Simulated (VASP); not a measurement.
# GaIr (Pm-3m) in VASP: further runs, part 2 of 3

VASP 6.6.1. The steps go on from the part before.

## Step 3: Single point, PBEsol (volume scaled by 0.96)

File INCAR:

```
SYSTEM = GaIr
  PREC = Accurate
  ENCUT = 520
  EDIFF = 1E-6
  ISMEAR = -1
  SIGMA = 0.05
  LREAL = .FALSE.
  LASPH = .TRUE.
  NELM = 60
  ALGO = Normal
  ISIF = 2
  LWAVE = .FALSE.
  LCHARG = .FALSE.
  GGA = PS
  NBANDS = 18
```

File KPOINTS:

```
regular mesh
0
G
  12 12 12
  0 0 0
```

File POSCAR:

```
GaIr
1.0
    2.9634004285      0.0000000000      0.0000000000
    0.0000000000      2.9634004285      0.0000000000
    0.0000000000      0.0000000000      2.9634004285
Ga Ir
1 1
Direct
    0.0000000000      0.0000000000      0.0000000000
    0.5000000000      0.5000000000      0.5000000000
```

Potentials or basis: VASP PAW PBE potentials, release 64 (Ga_d, Ir).

Started as:

```console
$ cat potpaw_PBE.64/Ga_d/POTCAR potpaw_PBE.64/Ir/POTCAR > POTCAR
$ mpirun -np 1 vasp_std > vasp.out
```

OUTCAR:

```text
SYSTEM = GaIr
   PREC = Accurate
   ENCUT = 520
   EDIFF = 1E-6
   ISMEAR = -1
   LREAL = .FALSE.
   LASPH = .TRUE.
   NELM = 60
   ISIF = 2
   GGA = PS

 ion  position               nearest neighbor table
   1  0.000  0.000  0.000-   2 2.57   2 2.57   2 2.57   2 2.57   2 2.57   2 2.57   2 2.57   2 2.57

   2  0.500  0.500  0.500-   1 2.57   1 2.57   1 2.57   1 2.57   1 2.57   1 2.57   1 2.57   1 2.57

  LATTYP: Found a simple cubic cell.
 ALAT       =     2.9634004285

  Lattice vectors:

 A1 = (   2.9634004285,   0.0000000000,   0.0000000000)
 A2 = (   0.0000000000,   2.9634004285,   0.0000000000)
 A3 = (   0.0000000000,   0.0000000000,   2.9634004285)

Analysis of symmetry for initial positions (statically):
=====================================================================
 Subroutine PRICEL returns:
 Original cell was already a primitive cell.

 Routine SETGRP: Setting up the symmetry group for a
 simple cubic supercell.

 Subroutine GETGRP returns: Found 48 space group operations
 (whereof 48 operations were pure point group operations)
 out of a pool of 48 trial point group operations.

The static configuration has the point symmetry O_h .

Analysis of symmetry for dynamics (positions and initial velocities):
=====================================================================
 Subroutine PRICEL returns:
 Original cell was already a primitive cell.

 Routine SETGRP: Setting up the symmetry group for a
 simple cubic supercell.

 Subroutine GETGRP returns: Found 48 space group operations
 (whereof 48 operations were pure point group operations)
 out of a pool of 48 trial point group operations.

The dynamic configuration has the point symmetry O_h .

 Subroutine INISYM returns: Found 48 space group operations
 (whereof 48 operations are pure point group operations),
[... 110 lines left out ...]
   EFERMI =   0.00;   METHOD = LEGACY
   ISMEAR =    -1;   SIGMA  =   0.05  broadening in eV -4-tet -1-fermi 0-gaus
   EFERMI_NEDOS =   21; number of points for ismear=-14 and -15
   IALGO  =     38    algorithm
   IMIX   =      4    mixing-type and parameters
     AMIX     =   0.40;   BMIX     =  1.00
     AMIX_MAG =   1.60;   BMIX_MAG =  1.00
  volume/ion in A,a.u.               =      13.01        87.81
  Fermi-wavevector in a.u.,A,eV,Ry     =   1.547956  2.925213 32.601858  2.396169
  Thomas-Fermi vector in A             =   2.652976
   LORBIT       =      0    0 simple, 1 ext, 2 COOP (PROOUT), +10 PAW based schemes
   GGA     = PS    functional components
   LHFCALC =     F    Hartree Fock is set to
   AEXX    =    0.0000 exact exchange contribution
   IVDW    =     0    specifies the selected vdW correction
   LEPSILON=     F    determine dielectric tensor
   LRPA    =     F    only Hartree local field effects (RPA)
 non-spin polarized calculation
  energy-cutoff  :      520.00
  volume of cell :       26.02
 maximum number of plane-waves:       739
 NGX is ok and might be reduce to    24
   NGX = 11   NGY = 11   NGZ = 11

 number of electron      21.9999981 magnetization

 Free energy of the ion-electron system (eV)
  ---------------------------------------------------
  ext. energy  EPLUGINS =         0.00000000
  ---------------------------------------------------
  free energy    TOTEN  =       -13.91436914 eV

  energy without entropy =      -13.90941524  energy(sigma->0) =      -13.91189219

 E-fermi :  10.7494     XC(G=0): -13.8995

 val. band max:       10.7024143831   @ k =   0.5000   0.4167   0.0833
 cond. band min:      10.7634194450   @ k =   0.5000   0.4167   0.3333
 fundamental gap:      0.0610050619
 Fermi energy:        10.7494185620

 k-point     1 :       0.0000    0.0000    0.0000
  band No.  band energies     occupation
      1      -5.0767      2.00000
      2      -5.0767      2.00000
      3      -4.7683      2.00000
      4      -4.7683      2.00000
      5      -4.7683      2.00000
      6      -2.8708      2.00000
[... 481 lines left out ...]
      5      -4.6657      2.00000
      6       1.5364      2.00000
[... 10 lines left out ...]
     17      24.8959      0.00000
     18      26.7063      0.00000

 [... further k-points ...]

------------------------ aborting loop because EDIFF is reached ----------------------------------------

  FORCE on cell =-STRESS in cart. coord.  units (eV):
  Direction    XX          YY          ZZ          XY          YZ          ZX
  --------------------------------------------------------------------------------------
  -------------------------------------------------------------------------------------
  Total        2.7014539      2.7014539      2.7014539      0.0000000      0.0000000      0.0000000
  in kB      166.3171866    166.3171866    166.3171866      0.0000000      0.0000000      0.0000000
  external PRESSURE =     166.3171866 kB  Pullay stress =       0.0000000 kB

 VOLUME and BASIS-vectors are now :
 -----------------------------------------------------------------------------
  energy-cutoff  :      520.00
  volume of cell :       26.02
      direct lattice vectors                 reciprocal lattice vectors
     2.963400428  0.000000000  0.000000000     0.337450177  0.000000000  0.000000000
     0.000000000  2.963400428  0.000000000     0.000000000  0.337450177  0.000000000
     0.000000000  0.000000000  2.963400428     0.000000000  0.000000000  0.337450177

 POSITION                                       TOTAL-FORCE (eV/Angst)
 -----------------------------------------------------------------------------------
      0.00000      0.00000      0.00000         0.000000      0.000000      0.000000
      1.48170      1.48170      1.48170         0.000000      0.000000      0.000000
 -----------------------------------------------------------------------------------
    total drift:                                0.000000      0.000000     -0.000000

  FREE ENERGIE OF THE ION-ELECTRON SYSTEM (eV)
  ---------------------------------------------------
  free  energy   TOTEN  =       -13.9143691447 eV

  energy  without entropy=      -13.9094152382  energy(sigma->0) =      -13.91189219
```

OSZICAR:

```text
N       E                     dE             d eps       ncg     rms          rms(c)
DAV:   1     0.125713044601E+03    0.12571E+03   -0.11143E+04  3412   0.214E+03
DAV:   2    -0.684368322700E+01   -0.13256E+03   -0.12702E+03  3042   0.359E+02
DAV:   3    -0.143818527972E+02   -0.75382E+01   -0.74545E+01  3430   0.812E+01
DAV:   4    -0.144857139488E+02   -0.10386E+00   -0.10379E+00  3492   0.929E+00
DAV:   5    -0.144879051401E+02   -0.21912E-02   -0.21911E-02  3836   0.128E+00    0.145E+01
DAV:   6    -0.140137351638E+02    0.47417E+00   -0.14575E+00  3344   0.115E+01    0.490E+00
DAV:   7    -0.139386560648E+02    0.75079E-01   -0.11031E-01  4240   0.766E+00    0.300E+00
DAV:   8    -0.139154650243E+02    0.23191E-01   -0.23560E-02  4414   0.142E+00    0.321E-01
DAV:   9    -0.139143781269E+02    0.10869E-02   -0.20675E-03  3680   0.918E-01    0.417E-02
DAV:  10    -0.139143730784E+02    0.50485E-05   -0.13361E-04  3898   0.160E-01    0.183E-02
DAV:  11    -0.139143691413E+02    0.39371E-05   -0.28315E-05  3932   0.938E-02    0.411E-03
DAV:  12    -0.139143691447E+02   -0.34611E-08   -0.15225E-06  2242   0.175E-02
   1 F= -.13914369E+02 E0= -.13911892E+02  d E =-.495391E-02
```

stdout:

```text
POSCAR found type information on POSCAR GaIr
 POSCAR found :  2 types and       2 ions
 scaLAPACK will be used
 -----------------------------------------------------------------------------
|                                                                             |
|                                                                             |
|     You enforced a specific xc type in the INCAR file but a different       |
|     I HOPE YOU KNOW WHAT YOU ARE DOING!                                     |
|                                                                             |
 -----------------------------------------------------------------------------

 LDA part: xc-table for (Slater+PW92), standard interpolation
 POSCAR, INCAR and KPOINTS ok, starting setup
 FFT: planning ... GRIDC
 FFT: planning ... GRID_SOFT
 FFT: planning ... GRID
 WAVECAR not read
 entering main loop
```

Run time: 17 s. Hardware: 1 thread of Intel Xeon 6975P-C, shared host; peak memory 0.17 GiB.

Results:

```
Free energy            : -13.9144 eV
Pressure               : 16.6 GPa
Band gap on the k mesh : zero (band 11 reaches 11.25 eV, above the bottom of band 12 at 10.51 eV)
```

Levels at points of the mesh, in eV from the Fermi level:
```csv
k point,band 7,band 8,band 9,band 10,band 11,band 12,band 13,band 14,band 15,band 16
"(0.00, 0.00, 0.00)",-5.66,-5.66,-1.62,-1.62,-1.62,3.77,3.77,3.77,9.95,12.84
"(0.50, 0.00, 0.00)",-8.73,-5.33,-4.01,-4.01,-1.58,0.23,8.64,11.39,11.39,11.39
"(0.50, 0.50, 0.00)",-5.33,-3.82,-3.82,-2.89,-2.89,-0.24,3.03,3.83,8.50,12.62
"(0.50, 0.50, 0.50)",-7.29,-7.29,-1.70,-0.12,-0.12,3.44,3.44,3.44,6.68,7.54
```

Caveat: the PAW data sets were made with another functional, which shifts forces and pressure a little; spin-orbit coupling is left out, which moves the levels of the heavy elements.

[end of part 2 of 3]
